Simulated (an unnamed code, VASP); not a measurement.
# CuCl in two plane-wave programs, part 2 of 2

One calculation is typed for both programs; each brings its own data sets. How far apart do they land? The cell is taken from a series of runs on this material, whose earlier steps may have relaxed, scaled, displaced or heated it; both programs get it as it stands.

VASP 6.6.1 and the unnamed code.

So far: Set-up; VASP: relaxation of cell and atoms, RPBE.

### Step 3. The unnamed code: relaxation of cell and atoms, RPBE

Level of this step: the unnamed code beside VASP: Kohn-Sham DFT, plane waves, RPBE (unnamed code).

The unnamed code runs on its default PAW (the set named soft_2) files.

The same cell, functional, mesh and smearing now go to the unnamed code, which takes its cutoff from its data sets.

The input, input.yaml:

```yaml
crystal:
  lattice:
    - [3.91, 0.0, 0.0]
    - [-1.955, 3.3861593288, 0.0]
    - [0.0, 0.0, 6.42]
  atoms:
    - { symbol: Cu, position: [0.3333333333, 0.6666666667, 0.0] }
    - { symbol: Cu, position: [0.6666666667, 0.3333333333, 0.5] }
    - { symbol: Cl, position: [0.3333333333, 0.6666666667, 0.385] }
    - { symbol: Cl, position: [0.6666666667, 0.3333333333, 0.885] }
kpoints:
  mp_grid: { grid: [9, 9, 6] }
hamiltonian:
  xc: rpbe
scf:
  occupations: { method: gaussian, width: 0.02 }
output:
  forces: true
  stress: true
  eigenvalues: true
relax:
  adjacent_minimum: "off"
  f_tol: 0.005
  max_steps: 60
  cell: { stress_tol: 0.03 }
```

On the command line:

```bash
> dft run input.yaml --threads 4 --pin off --max-ram 8192MiB --backend cpu --events-out ev --progress --plain --runs-dir out
```

Numbers of over 12 decimals in the logs are rounded to 6 here.

Log:

```text
Engine: dft, x86_64-unknown-linux-gnu
Pseudopotentials: kind: paw
Pseudopotential: Cu, paw, valence charge 19, recommended cutoff 420 eV (normal), Cu.paw
Pseudopotential: Cl, paw, valence charge 7, recommended cutoff 420 eV (normal), Cl.paw
Functional definition: RPBE
  parameter kappa = 0.804
  parameter beta = 0.066725
  exchange = rpbe_x(kappa = kappa, mu = beta*pi^2/3)
  correlation = pbe_c(beta = beta)
Crystal: 4 atoms, lattice volume = 85.000 Å³
Basis set: ecut = 420 eV, 1689 PW (Γ), exchange–correlation on 54×54×90 points (8 copies of the dense FFT grid, shifted against one another)
Bands: 32, of which v1, the nominal top of the filled ones, is band 26 counted from 1 (25 counted from 0)
Symmetry: 12 space group operations
Space group: P63mc (ITA 186), of the structure as read, at distance tolerance 4.4e-5 Å
k-points: 48 of 486 (time reversal used)
Non-local potential: Cu, projectors of the file, l = 0: 3, l = 1: 2, l = 2: 3, l = 3: 1
Non-local potential: Cl, projectors of the file, l = 0: 2, l = 1: 2, l = 2: 2
PAW form: soft (Blöchl's): semilocal exchange-correlation on the pseudo side does not see the compensation charge
PAW frozen core: Cu, regenerated for the run's functional, and the local potential with it (the file was generated under x = pbe(κ = 0.804, μ = 0.219515), c = pbe(β = 0.066725))
PAW frozen core: Cl, regenerated for the run's functional, and the local potential with it (the file was generated under x = pbe(κ = 0.804, μ = 0.219515), c = pbe(β = 0.066725))
PAW one-centre angular grid: Cu, 590 points (default); XC on 64 Gauss nodes
PAW one-centre angular grid: Cl, 110 points (default); XC on 64 Gauss nodes
Initial density: superposition of atomic densities (neutral atoms: chi_scale 0, normalization atom), corrected by the library's trained network
Initial wavefunctions: pseudopotential atomic-orbital guess
Functional: x = rpbe, c = pbe(β = 0.066725)
SCF iter   1: F=—  HF=-15428.748307 eV  |F-HF|=—  |Δ(HF+E_count)|=         —  Δρ=8.72e-3  dr2=3.83e-2  ethr=1.77e-3  ⟨swp⟩=6.6  Hψ=6736  notcnv=0
preconditioner: auto → Resta (q_TF=auto, 2.514 Å⁻¹)  ε∞=7.5  [insulator: Δε(μ)=0.674 eV  Ē_g=9.464 eV  σ=0.020 eV  W_gap=1.00  n_scr=22 (ndim 8)  ℏωp=24.2 eV  f_vac=0.165  D(μ)=0.00/eV (n_scr^D=0)  ε∞_Penn≈7.5]
SCF iter   2: F=—  HF=-15428.746244 eV  |F-HF|=—  |Δ(HF+E_count)|=   2.06e-3  Δρ=4.57e-3  dr2=1.09e-2  ethr=7.36e-5  ⟨swp⟩=3.0  Hψ=3356  notcnv=0  defer=94
SCF iter   3: F=—  HF=-15428.741792 eV  |F-HF|=—  |Δ(HF+E_count)|=   4.45e-3  Δρ=2.05e-3  dr2=3.06e-3  ethr=2.10e-5  ⟨swp⟩=2.0  Hψ=2788  notcnv=0  defer=94
SCF iter   4: F=—  HF=-15428.741532 eV  |F-HF|=—  |Δ(HF+E_count)|=   2.60e-4  Δρ=4.65e-4  dr2=2.86e-4  ethr=5.89e-6  ⟨swp⟩=2.0  Hψ=2223  notcnv=0  defer=94
SCF iter   5: F=—  HF=-15428.741748 eV  |F-HF|=—  |Δ(HF+E_count)|=   2.16e-4  Δρ=2.20e-4  dr2=3.37e-5  ethr=5.50e-7  ⟨swp⟩=2.0  Hψ=2400  notcnv=0  defer=94
SCF iter   6: F=—  HF=-15428.741820 eV  |F-HF|=—  |Δ(HF+E_count)|=   7.15e-5  Δρ=6.16e-5  dr2=3.70e-6  ethr=6.49e-8  ⟨swp⟩=2.0  Hψ=2359  notcnv=0  defer=94
SCF iter   7: F=—  HF=-15428.741830 eV  |F-HF|=—  |Δ(HF+E_count)|=   9.65e-6  Δρ=1.55e-5  dr2=3.38e-7  ethr=7.12e-9  ⟨swp⟩=2.0  Hψ=2231  notcnv=0  defer=94
SCF iter   8: F=-15428.741831 eV  HF=-15428.741831 eV  |F-HF|=8.60e-8  |Δ(HF+E_count)|=   1.75e-6  Δρ=5.57e-6  dr2=2.32e-8  ethr=1.92e-10  ⟨swp⟩=8.5  Hψ=7362  notcnv=0
SCF 1 converged in 8 iterations: F = -15428.741831 eV  dr2 = 2.32e-8
  greatest PAW one-centre occupation: 1.000 electrons in one spin orbital (limit 2), on the Cu atom at site 1 (counted from 0), in its partial waves of l = 0
relax step   1: F+E_penalty+E_count = -15428.74183137 eV  Δ(F+E_penalty+E_count) = +0.000e0 eV  max|allowed force component| = 5.503e-2 eV/Å  Δτ_max = 0.0000 Å  P = +0.268 GPa  Ω = 85.000 Å³  (8 SCF iters, dr2 threshold 1.00e-7 eV, accepted)
[...]
relax step   4: F+E_penalty+E_count = -15428.74724317 eV  Δ(F+E_penalty+E_count) = -2.590e-3 eV  max|allowed force component| = 1.343e-2 eV/Å  Δτ_max = 0.0260 Å  P = -0.051 GPa  Ω = 85.428 Å³  energy of the carried Pulay correction = -1.716e-4 eV  (7 SCF iters, dr2 threshold 6.82e-8 eV, accepted)
[...]
relax step   5: F+E_penalty+E_count = -15428.74758647 eV  Δ(F+E_penalty+E_count) = -3.433e-4 eV  max|allowed force component| = 1.425e-3 eV/Å  Δτ_max = 0.0092 Å  P = -0.006 GPa  Ω = 85.304 Å³  energy of the carried Pulay correction = -1.220e-4 eV  (7 SCF iters, dr2 threshold 1.67e-8 eV, accepted)
[...]
relax step   6: F+E_penalty+E_count = -15428.74771356 eV  Δ(F+E_penalty+E_count) = -1.271e-4 eV  max|allowed force component| = 1.413e-3 eV/Å  Δτ_max = 0.0000 Å  P = -0.007 GPa  Ω = 85.304 Å³  stress off target by 1.50e-2 GPa  SCF on the basis re-selected at this cell (its energy is not comparable with the rows above)  (8 SCF iters)
basis re-selected at this cell: Δ(F+E_penalty+E_count) = -1.271e-4 eV, ΔP = -0.001 GPa vs the last step (what re-selecting the basis moved, of the pressure what is left beyond the Pulay correction that the steps carried, after the strain that the cell walked since its last selection, with what the two solves' SCF thresholds leave and, on support functions, any second-order correction that the steps lacked; it is no m [...]
SCF converged after 8 iterations
Free energy (F): -15428.747714 eV
Harris-Foulkes:  -15428.747714 eV  (|F-HF|=7.28e-12)
Internal energy: -15428.747714 eV  (E = F + TS)
E sigma→0 (E₀):  -15428.747714 eV
Fermi energy:    6.925581 eV
--- Per-component energies (eV) ---
  E_band       = -1065.745740
  E_kinetic    = 922.289687
  E_local      = -11989.170969  (includes V_loc(G=0)·N_el)
  E_nonlocal   = 876.490454
  E_hartree    = 5276.822587
  E_xc         = -387.498312
  E_vxc        = -466.041563  (∫ρ·V_xc dr)
  E_paw        = -4698.094531  (= ΣΔE_a)
  E_vpaw       = -962.959143  (= ΣTr[D̂ρ^β])
  E_aug_tail   = 0.000836  (compensation charges beyond the density's cutoff)
  E_ewald      = -5429.419090
  E_core_change = -0.168375  (= ΣΔE_core)
  E_smearing   = -0.000000  (= −TS)
  E_closure    = -0.000000  (closes the sum)
  Σ components = -15428.747714   (vs F -15428.747714, Δ=0.00e0)
--- Forces (eV/Å), atoms counted from 1 ---
  atom   1  Cu    -0.00000000    -0.00000000     0.00141256
  atom   2  Cu    -0.00000000     0.00000000     0.00141256
  atom   3  Cl    -0.00000000     0.00000000    -0.00141266
  atom   4  Cl    -0.00000000    -0.00000000    -0.00141266
  max |Σ_I F_I| component: 2.12e-7 eV/Å
--- Stress (GPa, compression-positive) ---
       -0.014978      -0.000000       0.000000
       -0.000000      -0.014978       0.000000
        0.000000       0.000000       0.008924
  P = ⅓ Tr σ = -0.0070 GPa (-0.070 kbar)
--- Band table (eV; the first three rows and the last of 48) ---
  k-point 0: bands = [... 22 lower, 6.1434, 6.5788, 6.6284, 6.6284, 7.2223, 9.3947, 13.3441, 13.3441, ... 2 higher]
  k-point 1: bands = [... 22 lower, 6.1702, 6.4113, 6.5918, 6.5918, 7.5578, 9.3641, 13.1368, 13.2071, ... 2 higher]
  k-point 2: bands = [... 22 lower, 6.2489, 6.2489, 6.4941, 6.4941, 8.1988, 9.2161, 12.7182, 12.7652, ... 2 higher]
  k-point 47: bands = [... 22 lower, 5.7003, 5.7003, 5.9684, 5.9684, 10.8736, 10.8736, 12.3534, 12.3534, ... 2 higher]
--- Relaxed structure (5 steps of the walk, 5 accepted, 1 SCFs on fresh bases) ---
  F+E_penalty+E_count = -15428.74771356 eV   max|allowed force component| = 1.413e-3 eV/Å   (the final SCF, on the basis selected at the relaxed cell)
  cell:  # Å, volume = 85.3042 Å³
    - [3.911503, 0, 0]
    - [-1.955751, 3.387461, 1.9999162620799282e-19]
    - [0, 3.7917478641232845e-19, 6.438025]
  atoms:
    - { symbol: Cu, position: [0.333333, 0.666667, 0.00710579] }
    - { symbol: Cu, position: [0.666667, 0.333333, 0.507106] }
    - { symbol: Cl, position: [0.333333, 0.666667, 0.377894] }
    - { symbol: Cl, position: [0.666667, 0.333333, 0.877894] }
```

It took 9.9 s on 4 threads of Intel Xeon 6975P-C (Granite Rapids), shared host; peak memory 0.53 GiB.

### Step 4. Side by side

Known differences besides the potentials themselves: the data sets hold 52 valence electrons in the unnamed code (on its default PAW (the set named soft_2) files) and 36 in VASP; the cutoff is 420 eV in the unnamed code and 600 eV in VASP; the unnamed code makes its cores anew for this functional, VASP keeps those of its PBE data sets; the unnamed code adds a Pulay correction to the stress that steers its cell, VASP none. Total energies have different zeros and are not compared.

The two programs side by side:

```
                                         quantity  unnamed  VASP  difference
                                      volume (Å³)   85.30  85.46     -0.19 %
edge a after relaxation, in the typed setting (Å)   3.912  3.914     -0.06 %
edge c after relaxation, in the typed setting (Å)   6.438  6.442     -0.07 %
```

### Step 5. Outcome

- difference in volume (relaxation of cell and atoms, RPBE): -0.19 %

**Reading.** The difference in volume is -0.19 % (relaxation of cell and atoms, RPBE), within the 1.2 % picked in this series as the mark of a large difference, as far as the stopping tolerances let one tell. The data sets hold unlike numbers of valence electrons (52 in the unnamed code and 36 in VASP), so part of the differences may come from the potentials. 1 further pair of this series is not shown here. How closely two codes agree says nothing of how well the functional describes the real material.

[Lines on the potential files, build, host, timing and source positions are cut from VASP's logs without a mark.]

[Logs are printed without paths, hosts, clocks, repeated set-up lines and the standing remarks that a program may print on its own settings, such as how far it seeks lower states.]

[Hosts, paths, dates, database ids (printed as entryN), source tags and the programs' standing remarks are cut or masked in the printed files.]

[VASP runs that did not converge can be left out without a line of their own.]
